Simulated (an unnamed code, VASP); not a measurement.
# InSe in two plane-wave programs

Wanted: the spread between two codes on one cell, functional and k mesh. Other levels of theory on this material are compared in a session of their own.

Method: plane waves, with VASP 6.6.1 beside it; band structure at PBEsol, in the unnamed code.

## (1) The starting structure

It takes space group P-6m2 (No. 187, hexagonal). The conventional cell has a = 4.047 Å, b = 4.047 Å, c = 18.052 Å, α = 90.00°, β = 90.00°, γ = 120.00°. Nearest to In lie 3 Se at 2.65 Å and 1 In at 2.79 Å. Se has 3 In at 2.65 Å nearest. Nearest to Se lie 3 In at 2.65 Å. Farther neighbours and most contacts between anions are not listed.

## (2) VASP: band structure, PBEsol

The same path points are solved in both programs, so levels can be compared one by one.

Lines of VASP's logs that name or quote its potential files are left out.

INCAR reads:

```
SYSTEM = InSe
PREC = Accurate
ENCUT = 400
EDIFF = 1E-06
NELM = 100
ISMEAR = 0
SIGMA = 0.02
LREAL = .FALSE.
ALGO = Normal
GGA = PS
NBANDS = 59
LORBIT = 11
LWAVE = .FALSE.
LCHARG = .FALSE.
KPAR = 2
NCORE = 4
```

POSCAR reads:

```
InSe
1.0
    4.0473293151      0.0000000000      0.0000000000
   -2.0236646576      3.5050900044      0.0000000000
    0.0000000000      0.0000000000     18.0520649100
In Se
4 4
Direct
    0.0000000000      0.0000000000      0.5773936800
    0.0000000000      0.0000000000      0.4226063200
    0.3333333300      0.6666666700      0.9226095100
    0.3333333300      0.6666666700      0.0773904900
    0.6666666700      0.3333333300      0.8530000700
    0.6666666700      0.3333333300      0.1469999300
    0.3333333300      0.6666666700      0.6470157200
    0.3333333300      0.6666666700      0.3529842800
```

KPOINTS reads:

```
Automatic mesh
0
Gamma
4 4 1
0 0 0
```

KPOINTS_OPT reads:

```
Line mode
12
Line-mode
Reciprocal
  0.00000000   0.00000000   0.00000000 GAMMA
  0.50000000   0.00000000   0.00000000 M

  0.50000000   0.00000000   0.00000000 M
  0.33333333   0.33333333   0.00000000 K

  0.33333333   0.33333333   0.00000000 K
  0.00000000   0.00000000   0.00000000 GAMMA

  0.00000000   0.00000000   0.00000000 GAMMA
  0.00000000   0.00000000   0.50000000 A

  0.00000000   0.00000000   0.50000000 A
  0.50000000   0.00000000   0.50000000 L

  0.50000000   0.00000000   0.50000000 L
  0.33333333   0.33333333   0.50000000 H

  0.33333333   0.33333333   0.50000000 H
  0.00000000   0.00000000   0.50000000 A

  0.50000000   0.00000000   0.50000000 L
  0.50000000   0.00000000   0.00000000 M

  0.33333333   0.33333333   0.00000000 K
  0.33333333   0.33333333   0.50000000 H
```

Potentials, in the order of the species: In_d and Se (PBE family, release 64).

Started as:

```
$ mpirun -np 8 vasp_std
```

Numbers of over 12 decimals in the logs are rounded to 6 here.

The log of the run:

```text
[banner, memory and clock lines left out]
running    8 mpi-ranks, on    1 nodes
 distrk:  each k-point on    4 cores,    2 groups
 distr:  one band on    4 cores,    1 groups

 POSCAR found type information on POSCAR InSe
 POSCAR found :  2 types and       8 ions
|                                                                             |
|               ----> ADVICE to this user running VASP <----                  |
|                                                                             |
|     You enforced a specific xc type in the INCAR file but a different       |
|     [... a line on the potential file left out ...]
|     I HOPE YOU KNOW WHAT YOU ARE DOING!                                     |
|                                                                             |

 LDA part: xc-table for (Slater+PW92), standard interpolation
 POSCAR, INCAR and KPOINTS ok, starting setup
 FFT: planning ... GRIDC
 FFT: planning ... GRID_SOFT
 FFT: planning ... GRID
 WAVECAR not read
 entering main loop
       N       E                     dE             d eps       ncg     rms          rms(c)
DAV:   1     0.695006772917E+03    0.69501E+03   -0.28443E+04   472   0.117E+03
DAV:   2     0.740328839913E+02   -0.62097E+03   -0.58853E+03   472   0.332E+02
DAV:   3    -0.251739397279E+02   -0.99207E+02   -0.96085E+02   566   0.150E+02
DAV:   4    -0.317180408209E+02   -0.65441E+01   -0.64835E+01   560   0.397E+01
DAV:   5    -0.319627989125E+02   -0.24476E+00   -0.24463E+00   624   0.757E+00    0.942E+00
DAV:   6    -0.310350589162E+02    0.92774E+00   -0.93271E-01   640   0.138E+01    0.562E+00
DAV:   7    -0.309788447585E+02    0.56214E-01   -0.82452E-01   688   0.481E+00    0.128E+00
DAV:   8    -0.309692948291E+02    0.95499E-02   -0.86863E-02   696   0.260E+00    0.958E-01
DAV:   9    -0.309704261624E+02   -0.11313E-02   -0.14987E-02   520   0.410E-01    0.381E-01
DAV:  10    -0.309707449716E+02   -0.31881E-03   -0.10693E-03   720   0.257E-01    0.163E-01
DAV:  11    -0.309709910953E+02   -0.24612E-03   -0.62894E-04   536   0.164E-01    0.418E-02
DAV:  12    -0.309709870797E+02    0.40156E-05   -0.75046E-05   712   0.727E-02    0.349E-02
DAV:  13    -0.309709977012E+02   -0.10621E-04   -0.18357E-05   512   0.160E-02    0.180E-02
DAV:  15    -0.309710004097E+02   -0.37978E-06   -0.79445E-07   448   0.558E-03
   1 F= -.30971000E+02 E0= -.30971000E+02  d E =-.610433E-29
 Start KPOINTS_OPT (optional k-point list driver)
k-point batch [1-4\108]
       N       E                     dE             ncg
DAV:   1     0.941839238147E+03    0.49908E+03      472
DAV:   2    -0.156890869192E+04   -0.25107E+04      472
DAV:   3    -0.200217205104E+04   -0.43326E+03      571
DAV:   4    -0.203043918022E+04   -0.28267E+02      584
DAV:   5    -0.203138349112E+04   -0.94431E+00      608
DAV:   6    -0.203143533532E+04   -0.51844E-01      760
DAV:   7    -0.203143607485E+04   -0.73953E-03      672
DAV:   8    -0.203143610699E+04   -0.32145E-04      752
DAV:   9    -0.203143610777E+04   -0.77838E-06      496
[...]
k-point batch [105-108\108]
       N       E                     dE             ncg
DAV:   1     0.701676876447E+03   -0.80366E+04      472
DAV:   2    -0.173417787066E+04   -0.24359E+04      472
DAV:   3    -0.211892742022E+04   -0.38475E+03      559
DAV:   4    -0.214298537008E+04   -0.24058E+02      600
DAV:   5    -0.214390417806E+04   -0.91881E+00      640
DAV:   6    -0.214394659079E+04   -0.42413E-01      776
DAV:   7    -0.214394714867E+04   -0.55788E-03      704
DAV:   8    -0.214394717402E+04   -0.25349E-04      736
DAV:   9    -0.214394717467E+04   -0.65478E-06      472
```

Parts of OUTCAR (step 2):

```text
ion  position               nearest neighbor table
   1  0.000  0.000  0.577-   7 2.65   7 2.65   7 2.65   2 2.79
   2  0.000  0.000  0.423-   8 2.65   8 2.65   8 2.65   1 2.79
   3  0.333  0.667  0.923-   5 2.65   5 2.65   5 2.65   4 2.79
   4  0.333  0.667  0.077-   6 2.65   6 2.65   6 2.65   3 2.79
   5  0.667  0.333  0.853-   3 2.65   3 2.65   3 2.65
   6  0.667  0.333  0.147-   4 2.65   4 2.65   4 2.65
   7  0.333  0.667  0.647-   1 2.65   1 2.65   1 2.65
   8  0.333  0.667  0.353-   2 2.65   2 2.65   2 2.65

  LATTYP: Found a hexagonal cell.
 ALAT       =     4.0473293151
 C/A-ratio  =     4.4602411874

 Subroutine GETGRP returns: Found 12 space group operations
 (whereof 12 operations were pure point group operations)

The static configuration has the point symmetry D_3h.

 Found      4 irreducible k-points:

   k-points           NKPTS =      4   k-points in BZ     NKDIM =      4   number of bands    NBANDS=     59

   dimension x,y,z NGX =    28 NGY =   28 NGZ =  120
   dimension x,y,z NGXF=    56 NGYF=   56 NGZF=  240

   ENCUT  =  400.0 eV  29.40 Ry    5.42 a.u.   6.60  6.60 29.44*2*pi/ulx,y,z

   NELECT =      76.0000    total number of electrons

 k-points in reciprocal lattice and weights: Automatic mesh
   0.00000000  0.00000000  0.00000000       0.062
   0.25000000  0.00000000  0.00000000       0.375
   0.50000000  0.00000000  0.00000000       0.188
   0.25000000  0.25000000  0.00000000       0.375

 average (electrostatic) potential at core
       1 -97.8142       2 -97.8142       3 -97.8116       4 -97.8116       5 -54.7694
       6 -54.7694       7 -54.7728       8 -54.7728

 E-fermi :   3.0765

 k-point     1 :       0.0000    0.0000    0.0000
  band No.  band energies     occupation
    ...
     34       1.9294      2.00000
     35       1.9488      2.00000
     36       1.9785      2.00000
     37       1.9785      2.00000
     38       2.9216      2.00000
     39       3.5434      0.00000
     40       4.3468      0.00000
     41       5.0444      0.00000
     42       5.0844      0.00000
     43       7.3381      0.00000
    ...

 k-point     2 :       0.2500    0.0000    0.0000
  band No.  band energies     occupation
    ...
     34       1.3272      2.00000
     35       1.3928      2.00000
     36       1.4734      2.00000
     37       2.2383      2.00000
     38       2.5527      2.00000
     39       5.0166      0.00000
     40       5.1151      0.00000
     41       5.1973      0.00000
     42       5.4103      0.00000
     43       7.1565      0.00000
    ...

 k-point     3 :       0.5000    0.0000    0.0000
  band No.  band energies     occupation
    ...
     34       0.9612      2.00000
     35       0.9795      2.00000
     36       1.0515      2.00000
     37       1.4556      2.00000
     38       1.5833      2.00000
     39       4.5508      0.00000
     40       4.5709      0.00000
     41       4.7867      0.00000
     42       4.7961      0.00000
     43       6.4778      0.00000
    ...

  Total       -0.8936802     -0.8936802     -0.8159087      0.0000000      0.0000000      0.0000000
  in kB       -5.5911108     -5.5911108     -5.1045508      0.0000000      0.0000000      0.0000000
  external PRESSURE =      -5.4289242 kB  Pullay stress =       0.0000000 kB

  energy-cutoff  :      400.00
  volume of cell :      256.09
      direct lattice vectors                 reciprocal lattice vectors
     4.047329315  0.000000000  0.000000000     0.247076510  0.142649689  0.000000000
    -2.023664658  3.505090004  0.000000000     0.000000000  0.285299379  0.000000000
     0.000000000  0.000000000 18.052064910     0.000000000  0.000000000  0.055395325

 POSITION                                       TOTAL-FORCE (eV/Angst)
 -----------------------------------------------------------------------------------
      0.00000      0.00000     10.42315         0.000000     -0.000000     -0.077659
      0.00000      0.00000      7.62892         0.000000     -0.000000      0.077659
     -0.00000      2.33673     16.65501         0.000000     -0.000000      0.078948
     -0.00000      2.33673      1.39706         0.000000      0.000000     -0.078948
      2.02366      1.16836     15.39841         0.000000     -0.000000     -0.034804
      2.02366      1.16836      2.65365        -0.000000     -0.000000      0.034804
     -0.00000      2.33673     11.67997        -0.000000      0.000000      0.034879
     -0.00000      2.33673      6.37210        -0.000000      0.000000     -0.034879
 -----------------------------------------------------------------------------------
    total drift:                                0.000018     -0.000010      0.000000

  FREE ENERGIE OF THE ION-ELECTRON SYSTEM (eV)
  ---------------------------------------------------
  free  energy   TOTEN  =       -30.9710004097 eV

  energy  without entropy=      -30.9710004097  energy(sigma->0) =      -30.97100041

 total charge
# of ion       s       p       d       tot
------------------------------------------
    1        0.856   0.664   9.884  11.403
    2        0.856   0.664   9.884  11.403
    3        0.856   0.664   9.884  11.403
    4        0.856   0.664   9.884  11.403
    5        1.470   2.331   0.021   3.822
    6        1.470   2.331   0.021   3.822
    7        1.470   2.331   0.021   3.822
    8        1.470   2.331   0.021   3.822
--------------------------------------------------
tot          9.303  11.978  39.620  60.901

[... 1 further part left out ...]
```

The run ends at a pressure of -0.54 GPa, with forces up to 0.079 eV/Å.

(Part 1 of 2 ends here.)

[Lines on the potential files, build, host, timing and source positions are cut from VASP's logs without a mark.]

[Logs are printed without paths, hosts, clocks, repeated set-up lines and the standing remarks that a program may print on its own settings, such as how far it seeks lower states.]

[Hosts, paths, dates, database ids (printed as entryN), source tags and the programs' standing remarks are cut or masked in the printed files.]
